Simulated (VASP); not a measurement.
# AgPt3 (Pm-3m) in VASP: a series of runs, part 2 of 3

VASP 6.6.1. Earlier steps stand in the parts before.

## 3. Single point, PBEsol

This run uses another cell than the first one, of 14.09 Å³/atom.

The input, INCAR:

```
PREC = Accurate
ENCUT = 500
EDIFF = 1E-6
ISMEAR = 1
SIGMA = 0.1
LREAL = False
LASPH = True
NELM = 120
ALGO = Normal
ISIF = 2
LWAVE = False
LCHARG = True
GGA = PS
LELF = True
LVHAR = True
NBANDS = 28
GGA_COMPAT = False
```

The input, KPOINTS:

```
Automatic mesh
0
Gamma
  6 6 6
```

The input, POSCAR:

```
AgPt3
1.0
    3.8338855327      0.0000000000      0.0000000000
    0.0000000000      3.8338855327      0.0000000000
    0.0000000000      0.0000000000      3.8338855327
Ag Pt
1 3
Direct
    0.0000000000      0.0000000000      0.0000000000
    0.0000000000      0.5000000000      0.5000000000
    0.5000000000      0.0000000000      0.5000000000
    0.5000000000      0.5000000000      0.0000000000
```

Potentials or basis: VASP PAW PBE potentials, release 64 (Ag, Pt).

Command:

```sh
$ cat potpaw_PBE.64/Ag/POTCAR potpaw_PBE.64/Pt/POTCAR > POTCAR
$ mpirun -np 1 vasp_std > vasp.out
```

OUTCAR:

```text
PREC = Accurate
   ENCUT = 500
   EDIFF = 1E-6
   ISMEAR = 1
   LREAL = False
   LASPH = True
   NELM = 120
   ISIF = 2
   GGA = PS

 ion  position               nearest neighbor table
   1  0.000  0.000  0.000-   2 2.71   3 2.71   4 2.71   2 2.71   3 2.71   2 2.71   4 2.71   2 2.71
                             3 2.71   4 2.71   3 2.71   4 2.71
   2  0.000  0.500  0.500-   1 2.71   3 2.71   4 2.71   1 2.71   4 2.71   1 2.71   3 2.71   1 2.71
                             3 2.71   4 2.71   4 2.71   3 2.71
   3  0.500  0.000  0.500-   1 2.71   2 2.71   4 2.71   1 2.71   4 2.71   2 2.71   4 2.71   4 2.71
                             1 2.71   2 2.71   1 2.71   2 2.71
   4  0.500  0.500  0.000-   1 2.71   2 2.71   3 2.71   2 2.71   3 2.71   1 2.71   3 2.71   3 2.71
                             1 2.71   2 2.71   2 2.71   1 2.71

  LATTYP: Found a simple cubic cell.
 ALAT       =     3.8338855327

  Lattice vectors:

 A1 = (   3.8338855327,   0.0000000000,   0.0000000000)
 A2 = (   0.0000000000,   3.8338855327,   0.0000000000)
 A3 = (   0.0000000000,   0.0000000000,   3.8338855327)

Analysis of symmetry for initial positions (statically):
=====================================================================
 Subroutine PRICEL returns:
 Original cell was already a primitive cell.

 Routine SETGRP: Setting up the symmetry group for a
 simple cubic supercell.

 Subroutine GETGRP returns: Found 48 space group operations
 (whereof 48 operations were pure point group operations)
 out of a pool of 48 trial point group operations.

The static configuration has the point symmetry O_h .

Analysis of symmetry for dynamics (positions and initial velocities):
=====================================================================
 Subroutine PRICEL returns:
 Original cell was already a primitive cell.

 Routine SETGRP: Setting up the symmetry group for a
 simple cubic supercell.

 Subroutine GETGRP returns: Found 48 space group operations
 (whereof 48 operations were pure point group operations)
 out of a pool of 48 trial point group operations.

The dynamic configuration has the point symmetry O_h .

 Subroutine INISYM returns: Found 48 space group operations
 (whereof 48 operations are pure point group operations),
 and found     1 'primitive' translations

----------------------------------------------------------------------------------------

                                     Primitive cell

  volume of cell :      56.3530

  direct lattice vectors                    reciprocal lattice vectors
     3.833885533  0.000000000  0.000000000     0.260831992  0.000000000  0.000000000
     0.000000000  3.833885533  0.000000000     0.000000000  0.260831992  0.000000000
     0.000000000  0.000000000  3.833885533     0.000000000  0.000000000  0.260831992

  length of vectors
     3.833885533  3.833885533  3.833885533     0.260831992  0.260831992  0.260831992

  position of ions in fractional coordinates (direct lattice)
     0.000000000  0.000000000  0.000000000
     0.000000000  0.500000000  0.500000000
     0.500000000  0.000000000  0.500000000
     0.500000000  0.500000000  0.000000000

  ion indices of the primitive-cell ions
   primitive index   ion index
[... 26 lines left out ...]
 Subroutine IBZKPT returns following result:
 ===========================================

 Found     20 irreducible k-points:

 Following reciprocal coordinates:
            Coordinates               Weight
  0.000000  0.000000  0.000000      1.000000
  0.166667  0.000000  0.000000      6.000000
  0.333333  0.000000  0.000000      6.000000
  0.500000  0.000000  0.000000      3.000000
  0.166667  0.166667  0.000000     12.000000
  0.333333  0.166667  0.000000     24.000000
[... 12 lines left out ...]
  0.500000  0.500000  0.333333      6.000000
  0.500000  0.500000  0.500000      1.000000
   k-points           NKPTS =     20   k-points in BZ     NKDIM =     20   number of bands    NBANDS=     28
   number of dos      NEDOS =    301   number of ions     NIONS =      4
   total plane-waves  NPLWV =  21952
   dimension x,y,z NGX =    28 NGY =   28 NGZ =   28
   dimension x,y,z NGXF=    56 NGYF=   56 NGZF=   56
   ions per type =               1   3
   NGX,Y,Z   is equivalent  to a cutoff of  12.14, 12.14, 12.14 a.u.
   NGXF,Y,Z  is equivalent  to a cutoff of  24.28, 24.28, 24.28 a.u.
 SYSTEM =  unknown system
   PREC   = accura    normal or accurate (medium, high low for compatibility)
   ISTART =      0    job   : 0-new  1-cont  2-samecut
   ICHARG =      2    charge: 1-file 2-atom 10-const
   ISPIN  =      1    spin polarized calculation?
   LNONCOLLINEAR =      F non collinear calculations
   LSORBIT =      F    spin-orbit coupling
   LASPH  =      T    aspherical Exc in radial PAW
   ENCUT  =  500.0 eV  36.75 Ry    6.06 a.u.   6.99  6.99  6.99*2*pi/ulx,y,z
   NELM   =    120;   NELMIN=  2; NELMDL= -5     # of ELM steps
   EDIFF  = 0.1E-05   stopping-criterion for ELM
   LREAL  =      F    real-space projection
   EDIFFG = 0.1E-04   stopping-criterion for IOM
   NSW    =      0    number of steps for IOM
   IBRION =     -1    ionic relax: 0-MD 1-quasi-New 2-CG
   NFREE  =      0    steps in history (QN), initial steepest desc. (CG)
   ISIF   =      2    stress and relaxation
   ISYM   =      2    0-nonsym 1-usesym 2-fastsym
   POTIM  = 0.5000    time-step for ionic-motion
   TEBEG  =    0.0;   TEEND  =   0.0 temperature during run
   PSTRESS=    0.0 pullay stress
   NELECT =      41.0000    total number of electrons
   NUPDOWN=      -1.0000    fix difference up-down
   EMIN   =  10.00;   EMAX   =-10.00  energy-range for DOS
   EFERMI =   0.00;   METHOD = LEGACY
   ISMEAR =     1;   SIGMA  =   0.10  broadening in eV -4-tet -1-fermi 0-gaus
   EFERMI_NEDOS =   21; number of points for ismear=-14 and -15
   IALGO  =     38    algorithm
   IMIX   =      4    mixing-type and parameters
     AMIX     =   0.40;   BMIX     =  1.00
     AMIX_MAG =   1.60;   BMIX_MAG =  1.00
  volume/ion in A,a.u.               =      14.09        95.07
  Fermi-wavevector in a.u.,A,eV,Ry     =   1.472415  2.782461 29.497522  2.168007
  Thomas-Fermi vector in A             =   2.587433
   LORBIT       =      0    0 simple, 1 ext, 2 COOP (PROOUT), +10 PAW based schemes
   GGA     = PS    functional components
   LHFCALC =     F    Hartree Fock is set to
   AEXX    =    0.0000 exact exchange contribution
   IVDW    =     0    specifies the selected vdW correction
   LEPSILON=     F    determine dielectric tensor
   LRPA    =     F    only Hartree local field effects (RPA)
 non-spin polarized calculation
 Methfessel and Paxton  Order N= 1 SIGMA  =   0.10
  energy-cutoff  :      500.00
  volume of cell :       56.35
 maximum number of plane-waves:      1472
 NGX is ok and might be reduce to    28
   NGX = 13   NGY = 13   NGZ = 13

 number of electron      40.9999997 magnetization

 Free energy of the ion-electron system (eV)
  ---------------------------------------------------
  ext. energy  EPLUGINS =         0.00000000
  ---------------------------------------------------
  free energy    TOTEN  =       -23.69883473 eV

  energy without entropy =      -23.69702216  energy(sigma->0) =      -23.69823054

 E-fermi :  11.9192     XC(G=0): -13.9223

 val. band max:       11.9059454719   @ k =   0.5000   0.3333   0.0000
 cond. band min:      12.0564354379   @ k =   0.5000   0.3333   0.3333
 fundamental gap:      0.1504899660
 Fermi energy:        11.9191962989

 k-point     1 :       0.0000    0.0000    0.0000
  band No.  band energies     occupation
      1       1.4313      2.00000
      2       4.2239      2.00000
      3       4.2239      2.00000
      4       4.3608      2.00000
      5       4.6755      2.00000
      6       4.6755      2.00000
[... 609 lines left out ...]
     27      17.8068      0.00000
     28      19.5461      0.00000

------------------------ aborting loop because EDIFF is reached ----------------------------------------

  FORCE on cell =-STRESS in cart. coord.  units (eV):
  Direction    XX          YY          ZZ          XY          YZ          ZX
  --------------------------------------------------------------------------------------
  -------------------------------------------------------------------------------------
  Total        8.5817754      8.5817754      8.5817754      0.0000000      0.0000000     -0.0000000
  in kB      243.9890291    243.9890291    243.9890291      0.0000000      0.0000000     -0.0000000
  external PRESSURE =     243.9890291 kB  Pullay stress =       0.0000000 kB

 VOLUME and BASIS-vectors are now :
 -----------------------------------------------------------------------------
  energy-cutoff  :      500.00
  volume of cell :       56.35
      direct lattice vectors                 reciprocal lattice vectors
     3.833885533  0.000000000  0.000000000     0.260831992  0.000000000  0.000000000
     0.000000000  3.833885533  0.000000000     0.000000000  0.260831992  0.000000000
     0.000000000  0.000000000  3.833885533     0.000000000  0.000000000  0.260831992

 POSITION                                       TOTAL-FORCE (eV/Angst)
 -----------------------------------------------------------------------------------
      0.00000      0.00000      0.00000         0.000000      0.000000      0.000000
      0.00000      1.91694      1.91694         0.000000      0.000000      0.000000
      1.91694      0.00000      1.91694         0.000000      0.000000      0.000000
      1.91694      1.91694      0.00000         0.000000      0.000000      0.000000
 -----------------------------------------------------------------------------------
    total drift:                                0.000000      0.000000      0.000000

  FREE ENERGIE OF THE ION-ELECTRON SYSTEM (eV)
  ---------------------------------------------------
  free  energy   TOTEN  =       -23.6988347268 eV

  energy  without entropy=      -23.6970221584  energy(sigma->0) =      -23.69823054
```

OSZICAR:

```text
N       E                     dE             d eps       ncg     rms          rms(c)
DAV:   1     0.265092892591E+03    0.26509E+03   -0.20557E+04  1128   0.138E+03
DAV:   2    -0.173730107574E+02   -0.28247E+03   -0.27191E+03  1248   0.329E+02
DAV:   3    -0.253137313061E+02   -0.79407E+01   -0.78508E+01  1240   0.564E+01
DAV:   4    -0.253697039138E+02   -0.55973E-01   -0.55960E-01  1196   0.479E+00
DAV:   5    -0.253702569954E+02   -0.55308E-03   -0.55308E-03  1220   0.522E-01    0.286E+01
DAV:   6    -0.238990966260E+02    0.14712E+01   -0.30327E+00  1176   0.175E+01    0.156E+01
DAV:   7    -0.237665979156E+02    0.13250E+00   -0.89829E-01  1164   0.104E+01    0.522E+00
DAV:   8    -0.237067279746E+02    0.59870E-01   -0.20353E-01  1160   0.728E+00    0.250E+00
DAV:   9    -0.236995482227E+02    0.71798E-02   -0.41750E-02  1180   0.161E+00    0.344E-01
DAV:  10    -0.236988153536E+02    0.73287E-03   -0.16915E-03  1160   0.512E-01    0.706E-02
DAV:  11    -0.236988347431E+02   -0.19390E-04   -0.14862E-04  1200   0.932E-02    0.815E-03
DAV:  12    -0.236988347268E+02    0.16262E-07   -0.20642E-06   800   0.102E-02
   1 F= -.23698835E+02 E0= -.23698231E+02  d E =-.181257E-02
```

Wall time 35 s (1 thread of Intel Xeon 8481C, shared host); peak memory 0.17 GiB.

What came out:

| Item | Value |
| --- | --- |
| Free energy | -23.6988 eV |
| Pressure | 24.4 GPa |
| Band gap on the k mesh | zero (an odd number of electrons rules out a gap without spin polarisation) |

Caveat: the cell stands under pressure; the PAW data sets were made with another functional, which shifts forces and pressure a little; spin-orbit coupling is left out, which moves the levels of the heavy elements.

(Continued in part 3 of 3.)

The gap in the log of VASP goes by the Fermi energy; the results here count the filled bands.